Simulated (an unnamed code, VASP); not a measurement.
## CrB in two plane-wave programs

Wanted: the spread between two codes on one cell, functional and k mesh. The cell is taken from a series of runs on this material, whose earlier steps may have relaxed or scaled it; both programs get it as it stands.

Method: plane waves, with VASP 6.6.1 beside it; single point at PBEsol, in the unnamed code.

### 1. The starting structure

Symmetry: P1, No. 1, triclinic system. Conventional cell: a = 2.932 Å, b = 2.969 Å, c = 4.200 Å, α = 110.70°, β = 90.00°, γ = 90.00°. Nearest to Cr lie 7 B at 2.07 to 2.33 Å. Nearest to Cr lie 7 B at 2.18 to 2.31 Å. B has 2 B at 1.77 to 1.83 Å and 7 Cr at 2.16 to 2.33 Å nearest. B has 2 B at 1.77 to 1.83 Å and 7 Cr at 2.07 to 2.31 Å nearest. Farther neighbours are not listed.

### 2. The unnamed code: single point, PBEsol

The unnamed code runs on its default PAW (the set named soft_2) files.

A single point gives forces, pressure and levels at one fixed geometry, so differences don't come from the geometry; what else differs is listed under the comparison.

input.yaml reads:

```yaml
crystal:
  lattice:
    - [1.4845, -3.929, 0.0]
    - [1.4845, 3.929, 0.0]
    - [0.0, 0.0, 2.932]
  atoms:
    - { symbol: Cr, position: [0.844423, 0.126605, 0.243048], spin: 3.0 }
    - { symbol: Cr, position: [0.158171, 0.852532, 0.750247], spin: 3.0 }
    - { symbol: B, position: [0.556936, 0.432755, 0.25014] }
    - { symbol: B, position: [0.441065, 0.581221, 0.762167] }
hamiltonian:
  xc: pbesol
  pseudopotentials: { kind: paw }
magnetization:
  spin_polarized: true
kpoints:
  mp_grid: { grid: [8, 8, 8] }
scf:
  occupations: { method: fermi_dirac, width: 0.05 }
  n_extra_bands: 10
output:
  forces: true
  stress: true
  eigenvalues: true
```

The run is started by

```console
> dft run input.yaml --threads 2 --pin off --max-ram 4608MiB --backend cpu --events-out ev --progress --plain --runs-dir out
```

Numbers of over 12 decimals in the logs are rounded to 6 here.

The log of the run:

```text
scf.n_extra_bands = 10 over 17 filled bands (N_el = 34.0): the run solves 27 bands
Engine: dft, aarch64-unknown-linux-gnu
Pseudopotentials: kind: paw
Pseudopotential: Cr, paw, valence charge 14, recommended cutoff 420 eV (normal), Cr.paw
Pseudopotential: B, paw, valence charge 3, recommended cutoff 420 eV (normal), B.paw
Functional definition: PBEsol
  exchange = pbesol_x
  correlation = pbesol_c
Crystal: 4 atoms, lattice volume = 34.202 Å³
Basis set: ecut = 420 eV, 637 PW (Γ), exchange–correlation on 60×60×40 points (8 copies of the dense FFT grid, shifted against one another)
Bands: 27, of which v1, the nominal top of the filled ones, is band 17 counted from 1 (16 counted from 0)
Symmetry: 1 space group operations
Space group: P1 (ITA 1), of the structure as read, at distance tolerance 3.2e-5 Å
Magnetic group: BNS 1.1 (UNI 1), of the structure as read, at distance tolerance 3.2e-5 Å
k-points: 260 of 512 (time reversal used)
Non-local potential: Cr, projectors of the file, l = 0: 3, l = 1: 2, l = 2: 3, l = 3: 1
Non-local potential: B, projectors of the file, l = 0: 2, l = 1: 2, l = 2: 1
PAW form: soft (Blöchl's): semilocal exchange-correlation on the pseudo side does not see the compensation charge
PAW frozen core: Cr, regenerated for the run's functional, and the local potential with it (the file was generated under x = pbe(κ = 0.804, μ = 0.219515), c = pbe(β = 0.066725))
PAW frozen core: B, regenerated for the run's functional, and the local potential with it (the file was generated under x = pbe(κ = 0.804, μ = 0.219515), c = pbe(β = 0.066725))
PAW one-centre angular grid: Cr, 590 points (default); XC on 64 Gauss nodes
PAW one-centre angular grid: B, 110 points (default); XC on 64 Gauss nodes
Initial density: superposition of atomic densities (chi_scale 0.1, normalization cell)
Starting moments: Σ|m| = 6 μB on 2 of 4 sites
Initial wavefunctions: pseudopotential atomic-orbital guess
Functional: x = pbesol(κ = 0.804, μ = 0.123457), c = pbesol(β = 0.046)
SCF iter   1: F=—  HF=-7017.196627 eV  |F-HF|=—  |Δ(HF+E_count)|=         —  Δρ=3.13e-1 (↑3.13e-1 ↓9.02e-2)  dr2=3.27e1  dr2_m=1.01e1  M=0.512 μB ∫|m|=0.592 μB  β_m=0.30  ethr=3.10e-3  ⟨swp⟩=4.7  Hψ=50448  notcnv=0  defer=18
Mixer restart at iter 1: flushing history
preconditioner: auto → Kerker (q_TF=auto, 2.726 Å⁻¹)  [metal: Δε(μ)=0.004 eV  Ē_g=10.227 eV  σ=0.050 eV  W_gap=0.02  n_scr=12 (ndim 8)  ℏωp=26.9 eV  f_vac=0.000  D(μ)=1.83/eV (n_scr^D=12)]
spin=Collinear: Kerker preconditioning applied to the charge; magnetization (m = ρ↑ − ρ↓) channel mixes plain (no charge-response kernel on spin).
SCF iter   2: F=—  HF=-7009.127165 eV  |F-HF|=—  |Δ(HF+E_count)|=    8.07e0  Δρ=1.85e-1 (↑1.85e-1 ↓7.82e-2)  dr2=9.17e0  dr2_m=4.73e0  M=0.566 μB ∫|m|=0.644 μB  β_m=0.50  ethr=3.10e-3  ⟨swp⟩=3.0  Hψ=34129  notcnv=0  defer=1287
SCF iter   3: F=—  HF=-7005.544494 eV  |F-HF|=—  |Δ(HF+E_count)|=    3.58e0  Δρ=4.69e-2 (↑3.42e-2 ↓4.69e-2)  dr2=1.38e-1  dr2_m=4.46e-1  M=0.379 μB ∫|m|=0.438 μB  β_m=0.71  ethr=3.10e-3  ⟨swp⟩=3.2  Hψ=30483  notcnv=0  defer=1259
SCF iter   4: F=—  HF=-7005.857012 eV  |F-HF|=—  |Δ(HF+E_count)|=   3.13e-1  Δρ=1.07e-2 (↑4.59e-3 ↓1.07e-2)  dr2=3.61e-2  dr2_m=1.52e-2  M=0.080 μB ∫|m|=0.108 μB  β_m=0.86  ethr=4.05e-4  ⟨swp⟩=2.8  Hψ=30999  notcnv=0  defer=1206
SCF iter   5: F=—  HF=-7005.846683 eV  |F-HF|=—  |Δ(HF+E_count)|=   1.03e-2  Δρ=1.73e-3 (↑1.48e-3 ↓1.73e-3)  dr2=3.47e-3  dr2_m=3.58e-5  M=0.007 μB ∫|m|=0.012 μB  β_m=0.87  ethr=1.06e-4  ⟨swp⟩=2.0  Hψ=22645  notcnv=0  defer=1206
SCF iter   6: F=—  HF=-7005.847550 eV  |F-HF|=—  |Δ(HF+E_count)|=   8.67e-4  Δρ=2.32e-3 (↑2.32e-3 ↓2.14e-3)  dr2=5.66e-3  dr2_m=1.62e-5  M=0.003 μB ∫|m|=0.006 μB  β_m=0.89  ethr=1.02e-5  ⟨swp⟩=2.0  Hψ=26871  notcnv=0  defer=1206
SCF iter   7: F=—  HF=-7005.848019 eV  |F-HF|=—  |Δ(HF+E_count)|=   4.69e-4  Δρ=1.61e-3 (↑1.61e-3 ↓1.02e-3)  dr2=2.05e-3  dr2_m=3.22e-5  M=0.004 μB ∫|m|=0.006 μB  β_m=0.75  ethr=1.02e-5  ⟨swp⟩=2.4  Hψ=22222  notcnv=0  defer=1206
SCF iter   8: F=—  HF=-7005.847853 eV  |F-HF|=—  |Δ(HF+E_count)|=   1.66e-4  Δρ=5.74e-4 (↑5.74e-4 ↓2.05e-4)  dr2=5.28e-5  dr2_m=4.42e-5  M=0.004 μB ∫|m|=0.006 μB  β_m=0.88  ethr=6.04e-6  ⟨swp⟩=2.5  Hψ=19519  notcnv=0  defer=1207
SCF iter   9: F=—  HF=-7005.847853 eV  |F-HF|=—  |Δ(HF+E_count)|=   3.76e-7  Δρ=6.60e-5 (↑6.60e-5 ↓5.37e-5)  dr2=4.21e-6  dr2_m=1.89e-7  M=-0.000 μB ∫|m|=0.001 μB  β_m=0.94  ethr=1.55e-7  ⟨swp⟩=1.9  Hψ=18864  notcnv=0  defer=1208
SCF iter  10: F=—  HF=-7005.847853 eV  |F-HF|=—  |Δ(HF+E_count)|=   4.10e-7  Δρ=2.20e-5 (↑9.75e-6 ↓2.20e-5)  dr2=4.04e-7  dr2_m=1.25e-8  M=-0.000 μB ∫|m|=0.000 μB  β_m=0.97  ethr=1.24e-8  ⟨swp⟩=2.7  Hψ=21037  notcnv=0  defer=1208
SCF iter  11: F=—  HF=-7005.847853 eV  |F-HF|=—  |Δ(HF+E_count)|=   3.04e-8  Δρ=1.14e-5 (↑3.88e-6 ↓1.14e-5)  dr2=9.90e-8  dr2_m=5.30e-9  M=0.000 μB ∫|m|=0.000 μB  β_m=0.98  ethr=1.19e-9  ⟨swp⟩=1.1  Hψ=14310  notcnv=0  defer=1208
SCF iter  12: F=—  HF=-7005.847853 eV  |F-HF|=—  |Δ(HF+E_count)|=   1.66e-8  Δρ=5.09e-6 (↑5.09e-6 ↓4.89e-6)  dr2=3.83e-8  dr2_m=9.92e-12  M=-0.000 μB ∫|m|=0.000 μB  β_m=0.99  ethr=2.91e-10  ⟨swp⟩=2.6  Hψ=21596  notcnv=0  defer=1208
SCF iter  13: F=—  HF=-7005.847853 eV  |F-HF|=—  |Δ(HF+E_count)|=   3.78e-9  Δρ=2.93e-6 (↑2.93e-6 ↓2.19e-6)  dr2=1.06e-8  dr2_m=4.54e-11  M=-0.000 μB ∫|m|=0.000 μB  β_m=1.00  ethr=1.13e-10  ⟨swp⟩=1.0  Hψ=14050  notcnv=0  defer=1208
SCF iter  14: F=—  HF=-7005.847853 eV  |F-HF|=—  |Δ(HF+E_count)|=  2.03e-10  Δρ=5.41e-7 (↑5.41e-7 ↓3.60e-7)  dr2=1.81e-10  dr2_m=2.71e-11  M=-0.000 μB ∫|m|=0.000 μB  β_m=1.00  ethr=3.11e-11  ⟨swp⟩=2.0  Hψ=17118  notcnv=0  defer=1208
SCF iter  15: F=-7005.847853 eV  HF=-7005.847853 eV  |F-HF|=2.91e-11  |Δ(HF+E_count)|=  2.73e-12  Δρ=1.58e-7 (↑1.26e-7 ↓1.58e-7)  dr2=3.57e-11  dr2_m=1.01e-13  M=-0.000 μB ∫|m|=0.000 μB  ethr=1.00e-12  ⟨swp⟩=6.2  Hψ=49092  notcnv=0
SCF 1 converged in 15 iterations: F = -7005.847853 eV  dr2 = 3.57e-11
  greatest PAW one-centre occupation: 1.000 electrons in one spin orbital (limit 2), on the Cr atom at site 0 (counted from 0), in its partial waves of l = 0
WARN: the starting moments were not kept: the SCF closed with an absolute magnetisation of 9.4e-7 μB, where they sum to 6 μB in size (2 sites). That is at most 0.1 of that sum. Measured as dr2_m measures the in/out step, that magnetisation stands 4.4e-13 eV from none, at or under the dr2_threshold of 1.0e-7 eV: it is no larger than a step whose dr2_m would equal this threshold. The system may hold no moment; this SCF [...]
SCF converged after 15 iterations
Magnetization: -0.0000 μB (17.0000 up, 17.0000 down)
Absolute magnetization: 0.0000 μB (∫|ρ↑−ρ↓|, with the PAW one-centre terms)
Spin contamination: 0.0000 ħ² per cell (⟨S²⟩ above its minimum at these occupations)
Per-site moments (μB) at R_I (Å): [(-4.858814817949976e-7, 0.853679), (2.7012768596277123e-7, 0.898351), (2.9285113273753106e-9, 0.729554), (2.2760144340668932e-8, 0.729554)]
Free energy (F): -7005.847853 eV
Harris-Foulkes:  -7005.847853 eV  (|F-HF|=2.91e-11)
Internal energy: -7005.824396 eV  (E = F + TS)
E sigma→0 (E₀):  -7005.836124 eV
Entropy (-TS):   -0.023457 eV (-5.864 meV/atom)
Fermi energy:    17.634350 eV
--- Per-component energies (eV) ---
  E_band       = -284.082276
  E_kinetic    = 787.369604
  E_local      = -2680.585529  (includes V_loc(G=0)·N_el)
  E_nonlocal   = 181.214684
  E_hartree    = 1172.649690
  E_xc         = -344.584792
  E_vxc        = -435.849123  (∫ρ·V_xc dr)
  E_paw        = -2484.309294  (= ΣΔE_a)
  E_vpaw       = -481.531977  (= ΣTr[D̂ρ^β])
  E_aug_tail   = 0.000740  (compensation charges beyond the density's cutoff)
  E_ewald      = -3637.928919
  E_core_change = 0.349421  (= ΣΔE_core)
  E_smearing   = -0.023457  (= −TS)
  E_closure    = -0.000000  (closes the sum)
  Σ components = -7005.847853   (vs F -7005.847853, Δ=0.00e0)
--- Forces (eV/Å), atoms counted from 1 ---
  atom   1  Cr     0.81558078     0.33924345     0.55047473
  atom   2  Cr    -0.20372699     1.26635403     0.02150221
  atom   3  B      0.04681132    -0.58142176     0.18872277
  atom   4  B     -0.65866553    -1.02417593    -0.76070000
  max |Σ_I F_I| component: 4.16e-7 eV/Å
--- Stress (GPa, compression-positive) ---
      -15.989064       1.205439       0.684994
        1.205439     -11.250347       0.042568
        0.684994       0.042568     -12.968609
  P = ⅓ Tr σ = -13.4027 GPa (-134.027 kbar)
--- Band table (eV; the first three rows and the last of 520) ---
  k-point 0 ↑: bands = [... 13 lower, 14.6522, 15.8711, 16.8451, 17.1346, 17.6062, 18.0163, 18.2482, 18.7469, ... 6 higher]
  k-point 1 ↑: bands = [... 13 lower, 15.0370, 15.6618, 16.4408, 17.2773, 17.7303, 18.0497, 18.2447, 18.8595, ... 6 higher]
  k-point 2 ↑: bands = [... 13 lower, 15.0716, 15.2402, 15.6234, 17.6321, 18.0972, 18.2015, 18.2944, 19.1441, ... 6 higher]
  k-point 259 ↓: bands = [... 13 lower, 15.2912, 15.6670, 15.7774, 16.8020, 17.1473, 17.9232, 18.0327, 18.9123, ... 6 higher]
```

Wall time 48 s (2 threads of Arm Neoverse V2, shared host); peak memory 0.71 GiB.

Reading the cycles: dr2 is the Hartree energy of the density residual (eV), the measure of convergence; HF is the Harris–Foulkes estimate of the energy, which meets the free energy F at convergence.

The run ends at a pressure of -13.40 GPa, with forces up to 1.4 eV/Å.

### 3. VASP: single point, PBEsol

The same cell, functional, mesh and smearing now go to VASP, with its own data sets and cutoff.

Lines of VASP's logs that name or quote its potential files are left out.

INCAR reads:

```
SYSTEM = CrB
PREC = Accurate
ENCUT = 420
EDIFF = 1E-06
NELM = 100
ISMEAR = -1
SIGMA = 0.05
LREAL = .FALSE.
ALGO = Normal
GGA = PS
NBANDS = 23
ISPIN = 2
MAGMOM = -0 0 0 0
LASPH = .TRUE.
LMAXMIX = 4
LORBIT = 11
LWAVE = .FALSE.
LCHARG = .FALSE.
KPAR = 2
ISIF = 2
```

POSCAR reads:

```
CrB
1.0
    1.4845000000     -3.9290000000      0.0000000000
    1.4845000000      3.9290000000      0.0000000000
    0.0000000000      0.0000000000      2.9320000000
Cr B
2 2
Direct
    0.8444230000      0.1266050000      0.2430480000
    0.1581710000      0.8525320000      0.7502470000
    0.5569360000      0.4327550000      0.2501400000
    0.4410650000      0.5812210000      0.7621670000
```

KPOINTS reads:

```
Automatic mesh
0
Gamma
8 8 8
0 0 0
```

PAW data sets: Cr_pv and B (PBE family, release 64).

The run is started by

```console
> mpirun -np 2 vasp_std
```

The log of the run:

```text
[banner, memory and clock lines left out]
running    2 mpi-ranks, on    1 nodes
 distrk:  each k-point on    1 cores,    2 groups
 distr:  one band on    1 cores,    1 groups

 POSCAR found type information on POSCAR CrB
 POSCAR found :  2 types and       4 ions
|                                                                             |
|               ----> ADVICE to this user running VASP <----                  |
|                                                                             |
|     You enforced a specific xc type in the INCAR file but a different       |
|     [... a line on the potential file left out ...]
|     I HOPE YOU KNOW WHAT YOU ARE DOING!                                     |
|                                                                             |

 LDA part: xc-table for (Slater+PW92), standard interpolation
 POSCAR, INCAR and KPOINTS ok, starting setup
 FFT: planning ... GRIDC
 FFT: planning ... GRID_SOFT
 FFT: planning ... GRID
 WAVECAR not read
 entering main loop
       N       E                     dE             d eps       ncg     rms          rms(c)
DAV:   1     0.262798187798E+03    0.26280E+03   -0.14897E+04 23992   0.132E+03
DAV:   2    -0.333151927711E+02   -0.29611E+03   -0.28248E+03 24165   0.409E+02
DAV:   3    -0.456012857910E+02   -0.12286E+02   -0.11992E+02 29498   0.929E+01
DAV:   4    -0.458096490135E+02   -0.20836E+00   -0.20800E+00 26496   0.113E+01
DAV:   5    -0.458155693932E+02   -0.59204E-02   -0.59191E-02 32688   0.183E+00    0.309E+01
DAV:   6    -0.392662573949E+02    0.65493E+01   -0.64943E+01 27557   0.865E+01    0.143E+01
DAV:   7    -0.377938556143E+02    0.14724E+01   -0.18829E+01 27189   0.530E+01    0.127E+01
DAV:   8    -0.367971163970E+02    0.99674E+00   -0.32006E+00 26931   0.191E+01    0.367E+00
DAV:   9    -0.366920048651E+02    0.10511E+00   -0.17669E-01 28705   0.515E+00    0.141E+00
DAV:  10    -0.366777034993E+02    0.14301E-01   -0.54881E-02 29220   0.174E+00    0.349E-01
DAV:  11    -0.366770318812E+02    0.67162E-03   -0.57945E-03 26870   0.771E-01    0.813E-02
DAV:  12    -0.366770156299E+02    0.16251E-04   -0.35674E-04 32344   0.148E-01    0.334E-02
DAV:  13    -0.366770088516E+02    0.67783E-05   -0.41315E-05 29293   0.674E-02    0.154E-02
DAV:  14    -0.366770084142E+02    0.43734E-06   -0.31866E-06 29122   0.145E-02
   1 F= -.36677008E+02 E0= -.36665201E+02  d E =-.236154E-01  mag=     0.0000
```

[end of part 1 of 2]

[Lines on the potential files, build, host, timing and source positions are cut from VASP's logs without a mark.]

[Logs are printed without paths, hosts, clocks, repeated set-up lines and the standing remarks that a program may print on its own settings, such as how far it seeks lower states.]

[Hosts, paths, dates, database ids (printed as entryN), source tags and the programs' standing remarks are cut or masked in the printed files.]
